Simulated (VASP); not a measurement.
# HgPb3 (P4/mmm) in VASP: single point with PBEsol

Aim: the single point of HgPb3 with PBEsol.

All numbers are computed with VASP 6.6.1; they aren't measurements. Logs are shortened: lines on timing, memory, paths and dates and some standing lists are left out, and cuts for length are marked.

### 1 The cell of the first run

It takes space group P4/mmm (No. 123, tetragonal). Conventional cell: a = 3.940 Å, b = 3.940 Å, c = 7.608 Å, α = 90.00°, β = 90.00°, γ = 90.00°. Within 4.4 Å of Hg (site symmetry 4/mmm) lie 10 Pb at 3.32 to 3.80 Å and 4 Hg at 3.94 Å. Within 4.4 Å of Pb (site symmetry 4mm) lie 4 Hg at 3.32 Å and 10 Pb at 3.43 to 4.01 Å. Pb (site symmetry 4/mmm) has 12 Pb at 3.43 to 3.94 Å and 2 Hg at 3.80 Å within 4.5 Å.

### 2 Single point, PBEsol

Contents of INCAR:

```
SYSTEM = HgPb3
PREC     = Accurate       ! precision mode
ENCUT    = 500            ! plane-wave cutoff, eV
EDIFF    = 1E-6           ! SCF threshold, eV
ISMEAR   = 0              ! smearing method
SIGMA    = 0.1            ! smearing width, eV
LREAL    = .False.        ! projectors in reciprocal space
LASPH    = .True.         ! aspherical terms in the spheres
NELM     = 120            ! most SCF steps
ALGO     = Normal         ! electronic algorithm
ISIF     = 2              ! what is computed and relaxed
LWAVE    = .False.        ! write WAVECAR
LCHARG   = .False.        ! write CHGCAR
GGA      = PS             ! functional
NBANDS   = 35             ! bands
GGA_COMPAT= .False.
```

Contents of KPOINTS:

```
Automatic mesh
0
Gamma
  6 6 3
  0 0 0
```

Contents of POSCAR:

```
HgPb3
1.0
    3.9398670000      0.0000000000      0.0000000000
    0.0000000000      3.9398670000      0.0000000000
    0.0000000000      0.0000000000      7.6084640000
Hg Pb
1 3
Direct
    0.0000000000      0.0000000000      0.0000000000
    0.5000000000      0.5000000000      0.2365450000
    0.5000000000      0.5000000000      0.7634550000
    0.0000000000      0.0000000000      0.5000000000
```

Potentials or basis: VASP PAW PBE potentials, release 64 (Hg, Pb_d).

Command:

```sh
cat potpaw_PBE.64/Hg/POTCAR potpaw_PBE.64/Pb_d/POTCAR > POTCAR
mpirun -np 1 vasp_std > vasp.out
```

OUTCAR:

```text
SYSTEM = HgPb3
   PREC = Accurate
   ENCUT = 500
   EDIFF = 1E-6
   ISMEAR = 0
   LREAL = .False.
   LASPH = .True.
   NELM = 120
   ISIF = 2
   GGA = PS

 ion  position               nearest neighbor table
   1  0.000  0.000  0.000-   2 3.32   3 3.32   2 3.32   3 3.32   2 3.32   3 3.32   2 3.32   3 3.32
                             4 3.80   4 3.80
   2  0.500  0.500  0.237-   1 3.32   1 3.32   1 3.32   1 3.32   4 3.43   4 3.43   4 3.43   4 3.43
                             3 3.60   3 4.01
   3  0.500  0.500  0.763-   1 3.32   1 3.32   1 3.32   1 3.32   4 3.43   4 3.43   4 3.43   4 3.43
                             2 3.60   2 4.01
   4  0.000  0.000  0.500-   2 3.43   3 3.43   2 3.43   3 3.43   2 3.43   3 3.43   2 3.43   3 3.43
                             1 3.80   1 3.80

  LATTYP: Found a simple tetragonal cell.
 ALAT       =     3.9398670000
 C/A-ratio  =     1.9311474220

  Lattice vectors:

 A1 = (   3.9398670000,   0.0000000000,   0.0000000000)
 A2 = (   0.0000000000,   3.9398670000,   0.0000000000)
 A3 = (   0.0000000000,   0.0000000000,   7.6084640000)

Analysis of symmetry for initial positions (statically):
=====================================================================
 Subroutine PRICEL returns:
 Original cell was already a primitive cell.

 Routine SETGRP: Setting up the symmetry group for a
 simple tetragonal supercell.

 Subroutine GETGRP returns: Found 16 space group operations
 (whereof 16 operations were pure point group operations)
 out of a pool of 16 trial point group operations.

The static configuration has the point symmetry D_4h.

Analysis of symmetry for dynamics (positions and initial velocities):
=====================================================================
 Subroutine PRICEL returns:
 Original cell was already a primitive cell.

 Routine SETGRP: Setting up the symmetry group for a
 simple tetragonal supercell.

 Subroutine GETGRP returns: Found 16 space group operations
 (whereof 16 operations were pure point group operations)
 out of a pool of 16 trial point group operations.

The dynamic configuration has the point symmetry D_4h.

 Subroutine INISYM returns: Found 16 space group operations
 (whereof 16 operations are pure point group operations),
 and found     1 'primitive' translations

----------------------------------------------------------------------------------------

                                     Primitive cell

  volume of cell :     118.1028

  direct lattice vectors                    reciprocal lattice vectors
     3.939867000  0.000000000  0.000000000     0.253815674  0.000000000  0.000000000
     0.000000000  3.939867000  0.000000000     0.000000000  0.253815674  0.000000000
     0.000000000  0.000000000  7.608464000     0.000000000  0.000000000  0.131432573

  length of vectors
     3.939867000  3.939867000  7.608464000     0.253815674  0.253815674  0.131432573

  position of ions in fractional coordinates (direct lattice)
     0.000000000  0.000000000  0.000000000
     0.500000000  0.500000000  0.236545000
     0.500000000  0.500000000  0.763455000
     0.000000000  0.000000000  0.500000000

  ion indices of the primitive-cell ions
   primitive index   ion index
                 1           1
                 2           2
                 3           3
                 4           4

----------------------------------------------------------------------------------------

 KPOINTS: Automatic mesh

Automatic generation of k-mesh.
 Grid dimensions read from file:
 generate k-points for:    6    6    3

 Generating k-lattice:

  Cartesian coordinates                     Fractional coordinates (reciprocal lattice)
     0.042302612  0.000000000  0.000000000     0.166666667  0.000000000  0.000000000
     0.000000000  0.042302612  0.000000000     0.000000000  0.166666667  0.000000000
     0.000000000  0.000000000  0.043810858     0.000000000  0.000000000  0.333333333

  Length of vectors
     0.042302612  0.042302612  0.043810858

  Shift w.r.t. Gamma in fractional coordinates (k-lattice)
     0.000000000  0.000000000  0.000000000

 Subroutine IBZKPT returns following result:
 ===========================================

 Found     20 irreducible k-points:

 Following reciprocal coordinates:
            Coordinates               Weight
  0.000000  0.000000  0.000000      1.000000
  0.166667  0.000000  0.000000      4.000000
  0.333333  0.000000  0.000000      4.000000
  0.500000  0.000000  0.000000      2.000000
  0.166667  0.166667  0.000000      4.000000
  0.333333  0.166667  0.000000      8.000000
[... 12 lines left out ...]
  0.500000  0.333333  0.333333      8.000000
  0.500000  0.500000  0.333333      2.000000
   k-points           NKPTS =     20   k-points in BZ     NKDIM =     20   number of bands    NBANDS=     35
   number of dos      NEDOS =    301   number of ions     NIONS =      4
   total plane-waves  NPLWV =  50400
   dimension x,y,z NGX =    30 NGY =   30 NGZ =   56
   dimension x,y,z NGXF=    60 NGYF=   60 NGZF=  112
   ions per type =               1   3
   NGX,Y,Z   is equivalent  to a cutoff of  12.66, 12.66, 12.24 a.u.
   NGXF,Y,Z  is equivalent  to a cutoff of  25.32, 25.32, 24.47 a.u.
 SYSTEM =  HgPb3
   PREC   = accura    normal or accurate (medium, high low for compatibility)
   ISTART =      0    job   : 0-new  1-cont  2-samecut
   ICHARG =      2    charge: 1-file 2-atom 10-const
   ISPIN  =      1    spin polarized calculation?
   LNONCOLLINEAR =      F non collinear calculations
   LSORBIT =      F    spin-orbit coupling
   LASPH  =      T    aspherical Exc in radial PAW
   ENCUT  =  500.0 eV  36.75 Ry    6.06 a.u.   7.18  7.18 13.87*2*pi/ulx,y,z
   NELM   =    120;   NELMIN=  2; NELMDL= -5     # of ELM steps
   EDIFF  = 0.1E-05   stopping-criterion for ELM
   LREAL  =      F    real-space projection
   EDIFFG = 0.1E-04   stopping-criterion for IOM
   NSW    =      0    number of steps for IOM
   IBRION =     -1    ionic relax: 0-MD 1-quasi-New 2-CG
   NFREE  =      0    steps in history (QN), initial steepest desc. (CG)
   ISIF   =      2    stress and relaxation
   ISYM   =      2    0-nonsym 1-usesym 2-fastsym
   POTIM  = 0.5000    time-step for ionic-motion
   TEBEG  =    0.0;   TEEND  =   0.0 temperature during run
   PSTRESS=    0.0 pullay stress
   NELECT =      54.0000    total number of electrons
   NUPDOWN=      -1.0000    fix difference up-down
   EMIN   =  10.00;   EMAX   =-10.00  energy-range for DOS
   EFERMI =   0.00;   METHOD = LEGACY
   ISMEAR =     0;   SIGMA  =   0.10  broadening in eV -4-tet -1-fermi 0-gaus
   EFERMI_NEDOS =   21; number of points for ismear=-14 and -15
   IALGO  =     38    algorithm
   IMIX   =      4    mixing-type and parameters
     AMIX     =   0.40;   BMIX     =  1.00
     AMIX_MAG =   1.60;   BMIX_MAG =  1.00
  volume/ion in A,a.u.               =      29.53       199.25
  Fermi-wavevector in a.u.,A,eV,Ry     =   1.261206  2.383334 21.641981  1.590641
  Thomas-Fermi vector in A             =   2.394677
   LORBIT       =      0    0 simple, 1 ext, 2 COOP (PROOUT), +10 PAW based schemes
   GGA     = PS    functional components
   LHFCALC =     F    Hartree Fock is set to
   AEXX    =    0.0000 exact exchange contribution
   IVDW    =     0    specifies the selected vdW correction
   LEPSILON=     F    determine dielectric tensor
   LRPA    =     F    only Hartree local field effects (RPA)
 non-spin polarized calculation
 Gauss-broadening in eV      SIGMA  =   0.10
  energy-cutoff  :      500.00
  volume of cell :      118.10
 maximum number of plane-waves:      3036
 NGX is ok and might be reduce to    30
   NGX = 15   NGY = 15   NGZ = 27

 number of electron      53.9999990 magnetization

 Free energy of the ion-electron system (eV)
  ---------------------------------------------------
  ext. energy  EPLUGINS =         0.00000000
  ---------------------------------------------------
  free energy    TOTEN  =       -12.41356408 eV

  energy without entropy =      -12.40270569  energy(sigma->0) =      -12.40813489

 E-fermi :   5.9565     XC(G=0): -10.3409

 val. band max:        5.8638612843   @ k =   0.3333   0.3333   0.0000
 cond. band min:       5.9568115872   @ k =   0.0000   0.0000   0.0000
 fundamental gap:      0.0929503029
 Fermi energy:         5.9565476822

 k-point     1 :       0.0000    0.0000    0.0000
  band No.  band energies     occupation
      1     -11.1524      2.00000
      2     -11.1509      2.00000
      3     -11.0841      2.00000
      4     -11.0841      2.00000
      5     -11.0841      2.00000
      6     -11.0754      2.00000
[... 27 lines left out ...]
     34      10.9523      0.00000
     35      11.5584      0.00000

 k-point     2 :       0.1667    0.0000    0.0000
  band No.  band energies     occupation
      1     -11.1417      2.00000
      2     -11.1202      2.00000
      3     -11.1067      2.00000
      4     -11.0977      2.00000
      5     -11.0925      2.00000
      6     -11.0484      2.00000
[... 27 lines left out ...]
     34      11.5675      0.00000
     35      12.6269      0.00000

 k-point     3 :       0.3333    0.0000    0.0000
  band No.  band energies     occupation
      1     -11.1384      2.00000
      2     -11.1286      2.00000
      3     -11.1205      2.00000
      4     -11.0901      2.00000
      5     -11.0871      2.00000
      6     -11.0399      2.00000
[... 27 lines left out ...]
     34      11.7155      0.00000
     35      12.1048      0.00000

 k-point     4 :       0.5000    0.0000    0.0000
  band No.  band energies     occupation
      1     -11.1512      2.00000
      2     -11.1442      2.00000
      3     -11.1157      2.00000
      4     -11.0905      2.00000
      5     -11.0844      2.00000
      6     -11.0286      2.00000
[... 27 lines left out ...]
     34      11.9984      0.00000
     35      12.0383      0.00000

 k-point     5 :       0.1667    0.1667    0.0000
  band No.  band energies     occupation
      1     -11.1250      2.00000
      2     -11.1220      2.00000
      3     -11.1103      2.00000
      4     -11.1021      2.00000
      5     -11.0928      2.00000
      6     -11.0395      2.00000
[... 486 lines left out ...]
 k-point    18 :       0.3333    0.3333    0.3333
  band No.  band energies     occupation
      1     -11.1541      2.00000
      2     -11.1453      2.00000
      3     -11.1184      2.00000
      4     -11.0719      2.00000
      5     -11.0430      2.00000
      6     -11.0386      2.00000
[... 27 lines left out ...]
     34      11.3274      0.00000
     35      11.3530      0.00000

 k-point    19 :       0.5000    0.3333    0.3333
  band No.  band energies     occupation
      1     -11.1689      2.00000
      2     -11.1488      2.00000
      3     -11.1054      2.00000
      4     -11.0862      2.00000
      5     -11.0568      2.00000
      6     -11.0406      2.00000
[... 27 lines left out ...]
     34      10.0047      0.00000
     35      11.6714      0.00000

 k-point    20 :       0.5000    0.5000    0.3333
  band No.  band energies     occupation
      1     -11.1685      2.00000
      2     -11.1685      2.00000
      3     -11.1022      2.00000
      4     -11.0791      2.00000
      5     -11.0685      2.00000
      6     -11.0342      2.00000
[... 27 lines left out ...]
     34       9.8052      0.00000
     35      10.8272      0.00000

------------------------ aborting loop because EDIFF is reached ----------------------------------------

  FORCE on cell =-STRESS in cart. coord.  units (eV):
  Direction    XX          YY          ZZ          XY          YZ          ZX
  --------------------------------------------------------------------------------------
  -------------------------------------------------------------------------------------
  Total       -1.4123156     -1.4123156     -0.6529359      0.0000000      0.0000000     -0.0000000
  in kB      -19.1594140    -19.1594140     -8.8577015      0.0000000      0.0000000     -0.0000000
  external PRESSURE =     -15.7255098 kB  Pullay stress =       0.0000000 kB

 VOLUME and BASIS-vectors are now :
 -----------------------------------------------------------------------------
  energy-cutoff  :      500.00
  volume of cell :      118.10
      direct lattice vectors                 reciprocal lattice vectors
     3.939867000  0.000000000  0.000000000     0.253815674  0.000000000  0.000000000
     0.000000000  3.939867000  0.000000000     0.000000000  0.253815674  0.000000000
     0.000000000  0.000000000  7.608464000     0.000000000  0.000000000  0.131432573

 POSITION                                       TOTAL-FORCE (eV/Angst)
 -----------------------------------------------------------------------------------
      0.00000      0.00000      0.00000         0.000000     -0.000000      0.000000
      1.96993      1.96993      1.79974        -0.000000     -0.000000     -0.067820
      1.96993      1.96993      5.80872         0.000000      0.000000      0.067820
      0.00000      0.00000      3.80423         0.000000     -0.000000      0.000000
 -----------------------------------------------------------------------------------
    total drift:                                0.000000      0.000000     -0.000000

  FREE ENERGIE OF THE ION-ELECTRON SYSTEM (eV)
  ---------------------------------------------------
  free  energy   TOTEN  =       -12.4135640810 eV

  energy  without entropy=      -12.4027056950  energy(sigma->0) =      -12.40813489
```

Wall time 67 s (1 thread of Intel Xeon (Emerald Rapids), shared host); peak memory 0.25 GiB.

Results:

| Quantity | Value |
| --- | --- |
| Free energy | -12.4136 eV |
| Pressure | -1.6 GPa |
| Largest force | 0.068 eV/Å |
| Band gap on the k mesh | zero (bands 27 and 28 overlap by 4.18 eV) |

Forces in eV/Å, atoms in the order of the input:
```
Hg   0.000  0.000  0.000
Pb   0.000  0.000 -0.068
Pb   0.000  0.000  0.068
Pb   0.000  0.000  0.000
```

Caveat: the PAW data sets were made with another functional, which shifts forces and pressure a little; spin-orbit coupling is left out, which moves the levels of the heavy elements.

The gap in the log of VASP goes by the Fermi energy; the results here count the filled bands.